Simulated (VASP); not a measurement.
# BiPd (F-43m) in VASP: notebook

The runs below take BiPd through single point, with PBE.

Program: VASP 6.6.1. These are calculated values, not measurements. Logs are shortened: lines on timing, memory, paths and dates and some standing lists are left out, and cuts for length are marked.

## (1) The cell of the first run

The structure is cubic, space group F-43m (No. 216). The conventional cell has a = 6.225 Å, b = 6.225 Å, c = 6.225 Å, α = 90.00°, β = 90.00°, γ = 90.00°. Bi (site symmetry -43m) has 4 Pd at 2.70 Å within 3.6 Å. Within 3.6 Å of Pd (site symmetry -43m) lie 4 Bi at 2.70 Å.

The cell was generated, and may not be a known phase.

## (2) Single point, PBE

INCAR reads:

```
SYSTEM = BiPd
ALGO = Normal ; EDIFF = 1E-6
ENCUT = 500 ; GGA = PE
GGA_COMPAT = .False. ; ISIF = 2
ISMEAR = 0 ; LASPH = .True.
LCHARG = .True. ; LELF = .True.
LREAL = .False. ; LVHAR = .True.
LWAVE = .False. ; NBANDS = 20
NELM = 120 ; PREC = Accurate
SIGMA = 0.1
```

KPOINTS reads:

```
k-points
0
Gamma
  16 16 16
  0 0 0
```

POSCAR reads:

```
BiPd
1.0
    0.0000000000      3.1122749436      3.1122749436
    3.1122749436      0.0000000000      3.1122749436
    3.1122749436      3.1122749436      0.0000000000
Bi Pd
1 1
Direct
    0.7500000000      0.7500000000      0.7500000000
    0.0000000000      0.0000000000      0.0000000000
```

Potentials or basis: VASP PAW PBE potentials, release 64 (Bi_d, Pd).

Launch:

```
cat potpaw_PBE.64/Bi_d/POTCAR potpaw_PBE.64/Pd/POTCAR > POTCAR
mpirun -np 1 vasp_std > vasp.out
```

OUTCAR:

```text
SYSTEM = BiPd
   EDIFF = 1E-6
   ENCUT = 500
   GGA = PE
   ISIF = 2
   ISMEAR = 0
   LASPH = .True.
   LREAL = .False.
   NELM = 120
   PREC = Accurate

 ion  position               nearest neighbor table
   1  0.750  0.750  0.750-   2 2.70   2 2.70   2 2.70   2 2.70
   2  0.000  0.000  0.000-   1 2.70   1 2.70   1 2.70   1 2.70

  LATTYP: Found a face centered cubic cell.
 ALAT       =     6.2245498872

  Lattice vectors:

 A1 = (   0.0000000000,   3.1122749436,   3.1122749436)
 A2 = (   3.1122749436,   0.0000000000,   3.1122749436)
 A3 = (   3.1122749436,   3.1122749436,   0.0000000000)

Analysis of symmetry for initial positions (statically):
=====================================================================
 Subroutine PRICEL returns:
 Original cell was already a primitive cell.

 Routine SETGRP: Setting up the symmetry group for a
 face centered cubic supercell.

 Subroutine GETGRP returns: Found 24 space group operations
 (whereof 24 operations were pure point group operations)
 out of a pool of 48 trial point group operations.

The static configuration has the point symmetry T_d .

Analysis of symmetry for dynamics (positions and initial velocities):
=====================================================================
 Subroutine PRICEL returns:
 Original cell was already a primitive cell.

 Routine SETGRP: Setting up the symmetry group for a
 face centered cubic supercell.

 Subroutine GETGRP returns: Found 24 space group operations
 (whereof 24 operations were pure point group operations)
 out of a pool of 48 trial point group operations.

The dynamic configuration has the point symmetry T_d .

 Subroutine INISYM returns: Found 24 space group operations
 (whereof 24 operations are pure point group operations),
 and found     1 'primitive' translations

----------------------------------------------------------------------------------------

                                     Primitive cell

  volume of cell :      60.2926

  direct lattice vectors                    reciprocal lattice vectors
     0.000000000  3.112274944  3.112274944    -0.160654187  0.160654187  0.160654187
     3.112274944  0.000000000  3.112274944     0.160654187 -0.160654187  0.160654187
     3.112274944  3.112274944  0.000000000     0.160654187  0.160654187 -0.160654187

  length of vectors
     4.401421435  4.401421435  4.401421435     0.278261214  0.278261214  0.278261214

  position of ions in fractional coordinates (direct lattice)
     0.750000000  0.750000000  0.750000000
     0.000000000  0.000000000  0.000000000
[... 75 lines left out ...]
   ENCUT  =  500.0 eV  36.75 Ry    6.06 a.u.   8.02  8.02  8.02*2*pi/ulx,y,z
   NELM   =    120;   NELMIN=  2; NELMDL= -5     # of ELM steps
   EDIFF  = 0.1E-05   stopping-criterion for ELM
   LREAL  =      F    real-space projection
   EDIFFG = 0.1E-04   stopping-criterion for IOM
   NSW    =      0    number of steps for IOM
   IBRION =     -1    ionic relax: 0-MD 1-quasi-New 2-CG
   NFREE  =      0    steps in history (QN), initial steepest desc. (CG)
   ISIF   =      2    stress and relaxation
   ISYM   =      2    0-nonsym 1-usesym 2-fastsym
   POTIM  = 0.5000    time-step for ionic-motion
   TEBEG  =    0.0;   TEEND  =   0.0 temperature during run
   PSTRESS=    0.0 pullay stress
   NELECT =      25.0000    total number of electrons
   NUPDOWN=      -1.0000    fix difference up-down
   EMIN   =  10.00;   EMAX   =-10.00  energy-range for DOS
   EFERMI =   0.00;   METHOD = LEGACY
   ISMEAR =     0;   SIGMA  =   0.10  broadening in eV -4-tet -1-fermi 0-gaus
   EFERMI_NEDOS =   21; number of points for ismear=-14 and -15
   IALGO  =     38    algorithm
   IMIX   =      4    mixing-type and parameters
     AMIX     =   0.40;   BMIX     =  1.00
     AMIX_MAG =   1.60;   BMIX_MAG =  1.00
  volume/ion in A,a.u.               =      30.15       203.44
  Fermi-wavevector in a.u.,A,eV,Ry     =   1.220769  2.306919 20.276454  1.490277
  Thomas-Fermi vector in A             =   2.355975
   LORBIT       =      0    0 simple, 1 ext, 2 COOP (PROOUT), +10 PAW based schemes
   GGA     = PE    functional components
   LHFCALC =     F    Hartree Fock is set to
   AEXX    =    0.0000 exact exchange contribution
   IVDW    =     0    specifies the selected vdW correction
   LEPSILON=     F    determine dielectric tensor
   LRPA    =     F    only Hartree local field effects (RPA)
 non-spin polarized calculation
 Gauss-broadening in eV      SIGMA  =   0.10
  energy-cutoff  :      500.00
  volume of cell :       60.29
 maximum number of plane-waves:      1554
   NGX = 17   NGY = 17   NGZ = 17

 number of electron      25.0000007 magnetization

 Free energy of the ion-electron system (eV)
  ---------------------------------------------------
  ext. energy  EPLUGINS =         0.00000000
  ---------------------------------------------------
  free energy    TOTEN  =        -8.84243685 eV

  energy without entropy =       -8.83321211  energy(sigma->0) =       -8.83782448

 E-fermi :   5.2472     XC(G=0):  -9.5333

 val. band max:        5.2224453839   @ k =   0.3125   0.2500   0.0625
 cond. band min:       5.2476138189   @ k =   0.2500   0.0625   0.0000
 fundamental gap:      0.0251684350
 Fermi energy:         5.2472418756

 k-point     1 :       0.0000    0.0000    0.0000
  band No.  band energies     occupation
      1     -17.4189      2.00000
      2     -17.4189      2.00000
      3     -17.4189      2.00000
      4     -17.3846      2.00000
      5     -17.3846      2.00000
      6      -6.2649      2.00000
[... 541 lines left out ...]
     19      14.4184      0.00000
     20      15.1539      0.00000

 [... further k-points ...]

------------------------ aborting loop because EDIFF is reached ----------------------------------------

  FORCE on cell =-STRESS in cart. coord.  units (eV):
  Direction    XX          YY          ZZ          XY          YZ          ZX
  --------------------------------------------------------------------------------------
  -------------------------------------------------------------------------------------
  Total       -0.0008910     -0.0008910     -0.0008910     -0.0000000     -0.0000000      0.0000000
  in kB       -0.0236768     -0.0236768     -0.0236768     -0.0000000     -0.0000000      0.0000000
  external PRESSURE =      -0.0236768 kB  Pullay stress =       0.0000000 kB

 VOLUME and BASIS-vectors are now :
 -----------------------------------------------------------------------------
  energy-cutoff  :      500.00
  volume of cell :       60.29
      direct lattice vectors                 reciprocal lattice vectors
     0.000000000  3.112274944  3.112274944    -0.160654187  0.160654187  0.160654187
     3.112274944  0.000000000  3.112274944     0.160654187 -0.160654187  0.160654187
     3.112274944  3.112274944  0.000000000     0.160654187  0.160654187 -0.160654187

 POSITION                                       TOTAL-FORCE (eV/Angst)
 -----------------------------------------------------------------------------------
      4.66841      4.66841      4.66841         0.000000      0.000000      0.000000
      0.00000      0.00000      0.00000        -0.000000     -0.000000     -0.000000
 -----------------------------------------------------------------------------------
    total drift:                                0.000000      0.000000      0.000000

  FREE ENERGIE OF THE ION-ELECTRON SYSTEM (eV)
  ---------------------------------------------------
  free  energy   TOTEN  =        -8.8424368500 eV

  energy  without entropy=       -8.8332121085  energy(sigma->0) =       -8.83782448
```

Run time: 73 s. Hardware: 1 thread of Intel Xeon (Emerald Rapids), shared host; peak memory 0.3 GiB.

Results:

- Free energy: -8.8424 eV
- Pressure: 0.0 GPa
- Band gap on the k mesh: zero (an odd number of electrons rules out a gap without spin polarisation)

Caveat: spin-orbit coupling is left out, which moves the levels of the heavy elements.

## (3) Single point, PBE

INCAR reads:

```
  ALGO = Normal
  EDIFF = 1E-6
  ENCUT = 500
  GGA = PE
  GGA_COMPAT = False
  ISIF = 2
  ISMEAR = 0
  LASPH = True
  LCHARG = False
  LREAL = False
  LWAVE = False
  NBANDS = 20
  NELM = 120
  PREC = Accurate
  SIGMA = 0.1
```

KPOINTS reads:

```
k-points
0
Gamma
  6 6 6
```

POSCAR, as its differences from that of step 2:

```diff
@@ -8,3 +8,3 @@
 Direct
-    0.7500000000      0.7500000000      0.7500000000
+    0.2500000000      0.2500000000      0.2500000000
     0.0000000000      0.0000000000      0.0000000000
```

Potentials or basis: VASP PAW PBE potentials, release 64 (Bi_d, Pd).

Launch:

```
cat potpaw_PBE.64/Bi_d/POTCAR potpaw_PBE.64/Pd/POTCAR > POTCAR
mpirun -np 1 vasp_std > vasp.out
```

Run time: 14 s. Hardware: 1 thread of Intel Xeon 8481C, shared host; peak memory 0.18 GiB.

It converged, with:

```yaml
Free_energy: -8.8694 eV
Pressure: 0.1 GPa
Band_gap_on_the_k_mesh: zero (an odd number of electrons rules out a gap without spin polarisation)
```

Levels at points of the mesh, in eV from the Fermi level:
```tsv
k point	band 9	band 10	band 11	band 12	band 13	band 14	band 15	band 16
(0.00, 0.00, 0.00)	-3.75	-2.63	-2.63	2.48	3.21	3.21	3.21	6.40
(0.50, 0.00, 0.00)	-3.54	-2.60	-2.60	-2.36	1.63	1.63	3.69	7.08
(0.50, 0.50, 0.00)	-3.02	-2.58	-2.51	-1.83	-0.46	-0.46	3.77	4.64
```

Caveat: spin-orbit coupling is left out, which moves the levels of the heavy elements.

## (4) Single point, PBE

This run uses another cell than the first one, of 27.71 Å³/atom.

INCAR reads:

```
ALGO = Normal
EDIFF = 1E-6
ENCUT = 500
GGA = PE
GGA_COMPAT = F
ISIF = 2
ISMEAR = 0
LASPH = T
LCHARG = F
LREAL = F
LWAVE = F
NBANDS = 20
NELM = 120
PREC = Accurate
SIGMA = 0.1
```

KPOINTS is that of step 3.

POSCAR reads:

```
BiPd
1.0
    0.0000000000      3.0260370400      3.0260370400
    3.0260370400      0.0000000000      3.0260370400
    3.0260370400      3.0260370400      0.0000000000
Bi Pd
1 1
Direct
    0.2500000000      0.2500000000      0.2500000000
    0.0000000000      0.0000000000      0.0000000000
```

Launch:

```
cat potpaw_PBE.64/Bi_d/POTCAR potpaw_PBE.64/Pd/POTCAR > POTCAR
mpirun -np 1 vasp_std > vasp.out
```

Run time: 14 s. Hardware: 1 thread of Intel Xeon 8481C, shared host; peak memory 0.17 GiB.

The run converged. Its results:

```yaml
Free_energy: -8.7796 eV
Pressure: 6.2 GPa
Band_gap_on_the_k_mesh: zero (an odd number of electrons rules out a gap without spin polarisation)
```

Levels at points of the mesh, in eV from the Fermi level:
```tsv
k point	band 10	band 11	band 12	band 13	band 14	band 15
(0.00, 0.00, 0.00)	-2.88	-2.88	2.88	3.64	3.64	3.64
(0.50, 0.00, 0.00)	-2.85	-2.85	-2.55	1.82	1.82	4.02
(0.50, 0.50, 0.00)	-2.84	-2.76	-1.94	-0.54	-0.54	3.92
```

Caveat: the cell stands under pressure; spin-orbit coupling is left out, which moves the levels of the heavy elements.

## (5) The runs side by side

```csv
cell,k mesh,gap on the mesh (eV),pressure (GPa)
"a = 4.401 Å, angles 60.0°, 2 atoms",16 × 16 × 16,none,0.0
"a = 4.401 Å, angles 60.0°, 2 atoms",6 × 6 × 6,none,0.1
"a = 4.279 Å, angles 60.0°, 2 atoms",6 × 6 × 6,none,6.2
```

Alike in all rows: task single point; level PBE; potentials or basis VASP PAW PBE potentials, release 64 (Bi_d, Pd); no spin polarisation; cutoff (eV) 500; smearing gaussian 0.1 eV.

Caveats: spin-orbit coupling is left out, which moves the levels of the heavy elements; the cell stands under pressure (at least some runs).

Absolute energies hang on the potentials; compare differences alone.

The gap in the log of VASP goes by the Fermi energy; the results here count the filled bands.